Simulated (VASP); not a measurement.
TiNbB2: single point with LDA

Crystal: TiNbB2.

```
CELL_PARAMETERS angstrom
3.06645 0.00000 0.00000
0.00000 1.61817 4.26486
0.00000 -1.61817 4.26486
ATOMIC_POSITIONS crystal
Ti 0.00000 0.14414 0.14414
Nb 0.50000 0.85363 0.85363
B 0.50000 0.55888 0.55888
B 0.00000 0.44334 0.44334
```

The cell comes from a database or a generator and needn't be the stable form of this composition.

```json
{
 "Program": "VASP 6.6.1",
 "Task": "single point",
 "Functional": "LDA",
 "Potentials or basis": "VASP PAW LDA potentials, release 64 (Ti_sv, Nb_sv, B)",
 "Cutoff": "520 eV",
 "k mesh": "6 × 6 × 6",
 "Occupations": "gaussian, width 0.1 eV",
 "Spin": "no spin polarisation"
}
```

| Quantity | Value |
| --- | --- |
| Pressure | 0.0 GPa |
| Largest force | 0.015 eV/Å |
| Band gap on the k mesh | none (metal or under the smearing width) |

Forces on the atoms (eV/Å):
```
Ti   0.000  0.000  0.015
Nb   0.000  0.000 -0.003
B    0.000  0.000 -0.002
B    0.000  0.000 -0.011
```

Stress tensor (GPa, compression positive):
```
 0.02  0.00  0.00
 0.00  0.16  0.00
 0.00  0.00 -0.06
```

Levels at points of the mesh, in eV from the Fermi level:
| k point | band 13 | band 14 | band 15 | band 16 | band 17 | band 18 | band 19 | band 20 |
| --- | --- | --- | --- | --- | --- | --- | --- | --- |
| (0.00, 0.00, 0.00) | -2.07 | -2.02 | 0.08 | 1.07 | 1.60 | 2.15 | 2.95 | 3.05 |
| (0.50, 0.00, 0.00) | -2.67 | -2.27 | -1.30 | -0.69 | 3.42 | 3.67 | 3.72 | 4.35 |
| (0.00, 0.50, 0.00) | -3.02 | -1.58 | -0.05 | 0.17 | 1.59 | 2.29 | 2.91 | 3.20 |
| (0.50, 0.50, 0.00) | -3.06 | -2.23 | -0.52 | -0.27 | 3.26 | 3.82 | 3.94 | 4.67 |
| (0.00, 0.50, 0.50) | -2.38 | -2.31 | -0.50 | 1.68 | 2.17 | 2.75 | 3.03 | 3.58 |
| (0.50, 0.50, 0.50) | -1.92 | -0.96 | -0.65 | -0.15 | 0.99 | 1.23 | 1.97 | 2.01 |

It took 69 s on 1 thread of AMD EPYC 7R13 Processor (Zen 3), with other jobs on the host, peak memory 0.16 GiB.
